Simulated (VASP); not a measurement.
# Sn2PdAu (P-3m1) in VASP: single point with r2SCAN

Aim: the single point of Sn2PdAu with r2SCAN.

Everything below comes from runs of VASP 6.6.1. Logs are shortened: lines on timing, memory, paths and dates and some standing lists are left out, and cuts for length are marked.

## (1) The cell of the first run

It takes space group P-3m1 (No. 164, trigonal). The conventional cell has a = 4.163 Å, b = 4.163 Å, c = 5.698 Å, α = 90.00°, β = 90.00°, γ = 120.00°. Sn (site symmetry 3m) has 3 Pd at 2.75 Å and 3 Au at 2.84 Å and 3 Sn at 3.60 Å within 3.7 Å. Within 3.6 Å of Pd (site symmetry -3m) lie 6 Sn at 2.75 Å and 2 Au at 2.85 Å. Au (site symmetry -3m) has 6 Sn at 2.84 Å and 2 Pd at 2.85 Å within 3.7 Å.

## (2) Single point, r2SCAN

POSCAR reads:

```
Sn2PdAu
1.0
    4.1630180000      0.0000000000      0.0000000000
   -2.0815090000      3.6052790000      0.0000000000
    0.0000000000      0.0000000000      5.6982970000
Sn Pd Au
2 1 1
Direct
    0.3333330000      0.6666670000      0.2354700000
    0.6666670000      0.3333330000      0.7645300000
    0.0000000000      0.0000000000      0.0000000000
    0.0000000000      0.0000000000      0.5000000000
```

INCAR.step1 reads:

```
ALGO = Normal
EDIFF = 1E-4
ENCUT = 520
GGA = PE
ISMEAR = -1
ISYM = 0
LASPH = T
LCHARG = F
LREAL = F
LWAVE = T
NBANDS = 32
NELM = 80
PREC = Accurate
SIGMA = 0.1
```

INCAR.step2 reads:

```
ALGO = Normal
EDIFF = 1E-6
ENCUT = 520
ISIF = 2
ISMEAR = -1
ISTART = 1
ISYM = 0
LASPH = T
LCHARG = F
LMIXTAU = T
LREAL = F
LWAVE = F
METAGGA = R2SCAN
NBANDS = 32
NELM = 80
PREC = Accurate
SIGMA = 0.1
```

KPOINTS reads:

```
Automatic mesh
0
Gamma
  7 7 4
  0.5 0.5 0.5
```

Potentials or basis: VASP PAW PBE potentials, release 64 (Sn_d, Pd, Au).

Command:

```console
> cat potpaw_PBE.64/Sn_d/POTCAR potpaw_PBE.64/Pd/POTCAR potpaw_PBE.64/Au/POTCAR > POTCAR
> cp INCAR.step1 INCAR
> mpirun -np 1 vasp_std > vasp.out
> cp INCAR.step2 INCAR
> mpirun -np 1 vasp_std > vasp.out
```

OUTCAR:

```text
EDIFF = 1E-6
   ENCUT = 520
   ISIF = 2
   ISMEAR = -1
   ISTART = 1
   ISYM = 0
   LASPH = T
   LREAL = F
   METAGGA = R2SCAN
   NELM = 80
   PREC = Accurate

 ion  position               nearest neighbor table
   1  0.333  0.667  0.235-   3 2.75   3 2.75   3 2.75   4 2.84   4 2.84   4 2.84   2 3.60   2 3.60
                             2 3.60
   2  0.667  0.333  0.765-   3 2.75   3 2.75   3 2.75   4 2.84   4 2.84   4 2.84   1 3.60   1 3.60
                             1 3.60
   3  0.000  0.000  0.000-   1 2.75   2 2.75   1 2.75   2 2.75   2 2.75   1 2.75   4 2.85   4 2.85

   4  0.000  0.000  0.500-   1 2.84   2 2.84   1 2.84   2 2.84   2 2.84   1 2.84   3 2.85   3 2.85

IMPORTANT INFORMATION: All symmetrisations will be switched off!
NOSYMM: (Re-)initialisation of all symmetry stuff for point group C_1.

----------------------------------------------------------------------------------------

                                     Primitive cell

  volume of cell :      85.5248

  direct lattice vectors                    reciprocal lattice vectors
     4.163018000  0.000000000  0.000000000     0.240210347  0.138685522  0.000000000
    -2.081509000  3.605279000  0.000000000     0.000000000  0.277371044  0.000000000
     0.000000000  0.000000000  5.698297000     0.000000000  0.000000000  0.175491028

  length of vectors
     4.163018000  4.163017702  5.698297000     0.277371024  0.277371044  0.175491028

  position of ions in fractional coordinates (direct lattice)
     0.333333000  0.666667000  0.235470000
     0.666667000  0.333333000  0.764530000
     0.000000000  0.000000000  0.000000000
     0.000000000  0.000000000  0.500000000

  ion indices of the primitive-cell ions
   primitive index   ion index
                 1           1
                 2           2
                 3           3
                 4           4

----------------------------------------------------------------------------------------

 KPOINTS: Automatic mesh

Automatic generation of k-mesh.
 Grid dimensions read from file:
 generate k-points for:    7    7    4

 Generating k-lattice:

  Cartesian coordinates                     Fractional coordinates (reciprocal lattice)
     0.034315764  0.019812217  0.000000000     0.142857143  0.000000000  0.000000000
     0.000000000  0.039624435  0.000000000     0.000000000  0.142857143  0.000000000
     0.000000000  0.000000000  0.043872757     0.000000000  0.000000000  0.250000000

  Length of vectors
     0.039624432  0.039624435  0.043872757

  Shift w.r.t. Gamma in fractional coordinates (k-lattice)
     0.500000000  0.500000000  0.500000000

 Subroutine IBZKPT returns following result:
 ===========================================

 Found    294 irreducible k-points:

 Following reciprocal coordinates:
            Coordinates               Weight
  0.071429  0.071429  0.125000      2.000000
 -0.071429  0.142857  0.125000      2.000000
 -0.142857  0.071429  0.125000      2.000000
 -0.071429 -0.071429  0.125000      2.000000
  0.071429 -0.142857  0.125000      2.000000
  0.142857 -0.071429  0.125000      2.000000
[... 16 lines left out ...]
  0.071429 -0.428571  0.125000      2.000000
  0.428571 -0.357143  0.125000      2.000000
 [... further k-points ...]
   k-points           NKPTS =    294   k-points in BZ     NKDIM =    294   number of bands    NBANDS=     32
   number of dos      NEDOS =    301   number of ions     NIONS =      4
   total plane-waves  NPLWV =  43008
   dimension x,y,z NGX =    32 NGY =   32 NGZ =   42
   dimension x,y,z NGXF=    64 NGYF=   64 NGZF=   84
   ions per type =               2   1   1
   NGX,Y,Z   is equivalent  to a cutoff of  12.78, 12.78, 12.25 a.u.
   NGXF,Y,Z  is equivalent  to a cutoff of  25.56, 25.56, 24.51 a.u.
 SYSTEM =  unknown system
   PREC   = accura    normal or accurate (medium, high low for compatibility)
   ISTART =      1    job   : 0-new  1-cont  2-samecut
   ICHARG =      0    charge: 1-file 2-atom 10-const
   ISPIN  =      1    spin polarized calculation?
   LNONCOLLINEAR =      F non collinear calculations
   LSORBIT =      F    spin-orbit coupling
   LASPH  =      T    aspherical Exc in radial PAW
   ENCUT  =  520.0 eV  38.22 Ry    6.18 a.u.   7.74  7.74 10.60*2*pi/ulx,y,z
   NELM   =     80;   NELMIN=  2; NELMDL=  0     # of ELM steps
   EDIFF  = 0.1E-05   stopping-criterion for ELM
   LREAL  =      F    real-space projection
   EDIFFG = 0.1E-04   stopping-criterion for IOM
   NSW    =      0    number of steps for IOM
   IBRION =     -1    ionic relax: 0-MD 1-quasi-New 2-CG
   NFREE  =      0    steps in history (QN), initial steepest desc. (CG)
   ISIF   =      2    stress and relaxation
   ISYM   =      0    0-nonsym 1-usesym 2-fastsym
   POTIM  = 0.5000    time-step for ionic-motion
   TEBEG  =    0.0;   TEEND  =   0.0 temperature during run
   PSTRESS=    0.0 pullay stress
   NELECT =      49.0000    total number of electrons
   NUPDOWN=      -1.0000    fix difference up-down
   EMIN   =  10.00;   EMAX   =-10.00  energy-range for DOS
   EFERMI =   0.00;   METHOD = LEGACY
   ISMEAR =    -1;   SIGMA  =   0.10  broadening in eV -4-tet -1-fermi 0-gaus
   EFERMI_NEDOS =   21; number of points for ismear=-14 and -15
   IALGO  =     38    algorithm
   IMIX   =      4    mixing-type and parameters
     AMIX     =   0.40;   BMIX     =  1.00
     AMIX_MAG =   1.60;   BMIX_MAG =  1.00
  volume/ion in A,a.u.               =      21.38       144.29
  Fermi-wavevector in a.u.,A,eV,Ry     =   1.359699  2.569459 25.154197  1.848781
  Thomas-Fermi vector in A             =   2.486425
   LORBIT       =      0    0 simple, 1 ext, 2 COOP (PROOUT), +10 PAW based schemes
   METAGGA = R2SCAN    functional components
   LHFCALC =     F    Hartree Fock is set to
   AEXX    =    0.0000 exact exchange contribution
   IVDW    =     0    specifies the selected vdW correction
   LEPSILON=     F    determine dielectric tensor
   LRPA    =     F    only Hartree local field effects (RPA)
 non-spin polarized calculation
  energy-cutoff  :      520.00
  volume of cell :       85.52
 maximum number of plane-waves:      2330
   NGX = 15   NGY = 15   NGZ = 21

 number of electron      48.9999991 magnetization

 Free energy of the ion-electron system (eV)
  ---------------------------------------------------
  ext. energy  EPLUGINS =         0.00000000
  ---------------------------------------------------
  free energy    TOTEN  =      -124.36464081 eV

  energy without entropy =     -124.31540280  energy(sigma->0) =     -124.34002180

 E-fermi :   8.6964     XC(G=0): -12.1754

 val. band max:        8.6948546173   @ k =  -0.0714   0.1429   0.3750
 cond. band min:       8.6983738203   @ k =   0.0714  -0.2857   0.1250
 fundamental gap:      0.0035192030
 Fermi energy:         8.6964288059

 k-point     1 :       0.0714    0.0714    0.1250
  band No.  band energies     occupation
      1     -13.5406      2.00000
      2     -13.5378      2.00000
      3     -13.5076      2.00000
      4     -13.5028      2.00000
      5     -13.5002      2.00000
      6     -13.4950      2.00000
[... 24 lines left out ...]
     31      15.8122      0.00000
     32      16.3292      0.00000

 k-point     2 :      -0.0714    0.1429    0.1250
  band No.  band energies     occupation
      1     -13.5406      2.00000
      2     -13.5378      2.00000
      3     -13.5076      2.00000
      4     -13.5028      2.00000
      5     -13.5003      2.00000
      6     -13.4950      2.00000
[... 24 lines left out ...]
     31      15.8122      0.00000
     32      16.3292      0.00000

 k-point     3 :      -0.1429    0.0714    0.1250
  band No.  band energies     occupation
      1     -13.5406      2.00000
      2     -13.5378      2.00000
      3     -13.5076      2.00000
      4     -13.5028      2.00000
      5     -13.5003      2.00000
      6     -13.4950      2.00000
[... 24 lines left out ...]
     31      15.8122      0.00000
     32      16.3288      0.00000

 k-point     4 :      -0.0714   -0.0714    0.1250
  band No.  band energies     occupation
      1     -13.5406      2.00000
      2     -13.5378      2.00000
      3     -13.5076      2.00000
      4     -13.5028      2.00000
      5     -13.5002      2.00000
      6     -13.4950      2.00000
[... 24 lines left out ...]
     31      15.8122      0.00000
     32      16.3289      0.00000

 k-point     5 :       0.0714   -0.1429    0.1250
  band No.  band energies     occupation
      1     -13.5406      2.00000
      2     -13.5378      2.00000
      3     -13.5076      2.00000
      4     -13.5027      2.00000
      5     -13.5002      2.00000
      6     -13.4950      2.00000
[... 584 lines left out ...]
     31      15.1746      0.00000
     32      17.1530      0.00000

 k-point    22 :      -0.3571   -0.0714    0.1250
  band No.  band energies     occupation
      1     -13.5412      2.00000
      2     -13.5286      2.00000
      3     -13.5218      2.00000
      4     -13.4985      2.00000
      5     -13.4892      2.00000
      6     -13.4837      2.00000
[... 24 lines left out ...]
     31      15.0772      0.00000
     32      17.2395      0.00000

 k-point    23 :       0.0714   -0.4286    0.1250
  band No.  band energies     occupation
      1     -13.5426      2.00000
      2     -13.5310      2.00000
      3     -13.5200      2.00000
      4     -13.4971      2.00000
      5     -13.4893      2.00000
      6     -13.4855      2.00000
[... 24 lines left out ...]
     31      15.1746      0.00000
     32      17.1530      0.00000

 k-point    24 :       0.4286   -0.3571    0.1250
  band No.  band energies     occupation
      1     -13.5412      2.00000
      2     -13.5286      2.00000
      3     -13.5219      2.00000
      4     -13.4985      2.00000
      5     -13.4892      2.00000
      6     -13.4837      2.00000
[... 24 lines left out ...]
     31      15.0772      0.00000
     32      17.2395      0.00000

 [... further k-points ...]

------------------------ aborting loop because EDIFF is reached ----------------------------------------

  FORCE on cell =-STRESS in cart. coord.  units (eV):
  Direction    XX          YY          ZZ          XY          YZ          ZX
  --------------------------------------------------------------------------------------
  -------------------------------------------------------------------------------------
  Total        0.1192166      0.1192434     -0.3886108      0.0000194     -0.0000050      0.0000113
  in kB        2.2333405      2.2338429     -7.2800301      0.0003636     -0.0000939      0.0002114
  external PRESSURE =      -0.9376156 kB  Pullay stress =       0.0000000 kB

 VOLUME and BASIS-vectors are now :
 -----------------------------------------------------------------------------
  energy-cutoff  :      520.00
  volume of cell :       85.52
      direct lattice vectors                 reciprocal lattice vectors
     4.163018000  0.000000000  0.000000000     0.240210347  0.138685522  0.000000000
    -2.081509000  3.605279000  0.000000000     0.000000000  0.277371044  0.000000000
     0.000000000  0.000000000  5.698297000     0.000000000  0.000000000  0.175491028

 POSITION                                       TOTAL-FORCE (eV/Angst)
 -----------------------------------------------------------------------------------
     -0.00000      2.40352      1.34178        -0.000005      0.000004      0.004586
      2.08151      1.20176      4.35652         0.000005     -0.000003     -0.004586
      0.00000      0.00000      0.00000        -0.000000      0.000000      0.000000
      0.00000      0.00000      2.84915         0.000000     -0.000000     -0.000000
 -----------------------------------------------------------------------------------
    total drift:                                0.000000     -0.000000      0.000000

  FREE ENERGIE OF THE ION-ELECTRON SYSTEM (eV)
  ---------------------------------------------------
  free  energy   TOTEN  =      -124.3646408088 eV

  energy  without entropy=     -124.3154027953  energy(sigma->0) =     -124.34002180
```

It took 27 min on 1 thread of AMD EPYC 9R45 (Zen 5), shared host; peak memory 0.8 GiB.

What came out:

```yaml
Free_energy: -124.3646 eV
Pressure: -0.1 GPa
Largest_force: 0.005 eV/Å
Band_gap_on_the_k_mesh: zero (an odd number of electrons rules out a gap without spin polarisation)
```

Forces in eV/Å, atoms in the order of the input:
```
Sn   0.000  0.000  0.005
Sn   0.000  0.000 -0.005
Pd   0.000  0.000  0.000
Au   0.000  0.000  0.000
```

Caveat: the PAW data sets were made with another functional, which shifts forces and pressure a little; spin-orbit coupling is left out, which moves the levels of the heavy elements.
